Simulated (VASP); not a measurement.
Something may be wrong with this VASP 6.6.1 calculation of MgAu.

INCAR

```
GGA = PS
PREC = Accurate
ENCUT = 300
EDIFF = 1E-7
ALGO = Normal
LREAL = False
LASPH = True
ISMEAR = 1
SIGMA = 0.15
ISYM = 0
LWAVE = False
LCHARG = False
IBRION = 0
SMASS = -2
POTIM = 10
NSW = 9
NELMIN = 4
KPAR = 2
```

The input KPOINTS:

```
Automatic mesh
0
Gamma
  6 6 6
  0 0 0
```

POSCAR

```
MgAu
1.0
    3.2590000000      0.0000000000      0.0000000000
    0.0000000000      3.2590000000      0.0000000000
    0.0000000000      0.0000000000      3.2590000000
Au Mg
1 1
Direct
   -0.0026963461      0.0000000000      0.0000000000
    0.5218510611      0.5000000000      0.5000000000

    0.0021968480   0.0000000000   0.0000000000
   -0.0178031520   0.0000000000   0.0000000000
```

Potentials or basis: VASP PAW PBE potentials, release 64 (Au, Mg).

Launch:

```sh
$ cat potpaw_PBE.64/Au/POTCAR potpaw_PBE.64/Mg/POTCAR > POTCAR
$ mpirun -np 2 vasp_std > vasp.out
```

OUTCAR:

```text
GGA = PS
   PREC = Accurate
   ENCUT = 300
   EDIFF = 1E-7
   LREAL = False
   LASPH = True
   ISMEAR = 1
   ISYM = 0
   IBRION = 0
   POTIM = 10
   NSW = 9
   NELMIN = 4

 Found    112 irreducible k-points:

 Following reciprocal coordinates:
            Coordinates               Weight
  0.000000  0.000000  0.000000      1.000000
  0.166667  0.000000  0.000000      2.000000
  0.000000  0.166667  0.000000      2.000000
  0.000000  0.000000  0.166667      2.000000
  0.333333  0.000000  0.000000      2.000000
  0.000000  0.333333  0.000000      2.000000
   k-points           NKPTS =    112   k-points in BZ     NKDIM =    112   number of bands    NBANDS=     10
[... 1 line left out ...]
   total plane-waves  NPLWV =   5832
   dimension x,y,z NGX =    18 NGY =   18 NGZ =   18
[... 378 lines left out ...]
  ext. energy  EPLUGINS =         0.00000000
  ---------------------------------------------------
  free energy    TOTEN  =        -4.28712071 eV

  energy without entropy =       -4.28703523  energy(sigma->0) =       -4.28709222

 E-fermi :   6.7694     XC(G=0): -10.9204

 val. band max:        6.6673326191   @ k =   0.5000   0.5000   0.0000
 cond. band min:       6.8234918591   @ k =  -0.3333   0.0000   0.1667
[... 1 line left out ...]
 Fermi energy:         6.7693841280

[... 78 lines left out ...]
 [... further k-points ...]

------------------------ aborting loop because EDIFF is reached ----------------------------------------

 VOLUME and BASIS-vectors are now :
 -----------------------------------------------------------------------------
  energy-cutoff  :      300.00
  volume of cell :       34.61
      direct lattice vectors                 reciprocal lattice vectors
     3.259000000  0.000000000  0.000000000     0.306842590  0.000000000  0.000000000
     0.000000000  3.259000000  0.000000000     0.000000000  0.306842590  0.000000000
     0.000000000  0.000000000  3.259000000     0.000000000  0.000000000  0.306842590
[... 14 lines left out ...]
  ENERGY OF THE ELECTRON-ION-THERMOSTAT SYSTEM (eV)
  ---------------------------------------------------
% ion-electron   TOTEN  =        -4.287121  see above
  kinetic energy EKIN   =         0.448468
  kin. lattice  EKIN_LAT=         0.000000  (temperature 3469.48 K)
  nose potential ES     =         0.000000
  nose kinetic   EPS    =         0.000000
  ---------------------------------------------------
  total energy   ETOTAL =        -3.838653 eV
```

On the terminal:

```text
POSCAR found type information on POSCAR AuMg
 POSCAR found :  2 types and       2 ions
[... 77 lines left out ...]
 positions are collinear
 bond charge predicted
 prediction of wavefunctions
 wavefunctions rotated
```

What happened, and what is wrong with the input?

Self-consistency was reached. The input holds a flaw that was put in on purpose: POTIM multiplies the typed steps tenfold (POTIM = 10). The program doesn't stop on it, so the numbers can't be trusted though the run ends normally.

A sound run on the same cell differs in these lines of the main input:
```diff
@@ -15 +15 @@
-POTIM = 10
+POTIM = 1
```

Of two timed runs behind this (inputs of 2 atoms), the shorter took 24 s of wall time and the longer 37 s, on 2 MPI ranks of Intel Xeon Platinum 8375C (Ice Lake). The hosts were shared, so the times are rough.
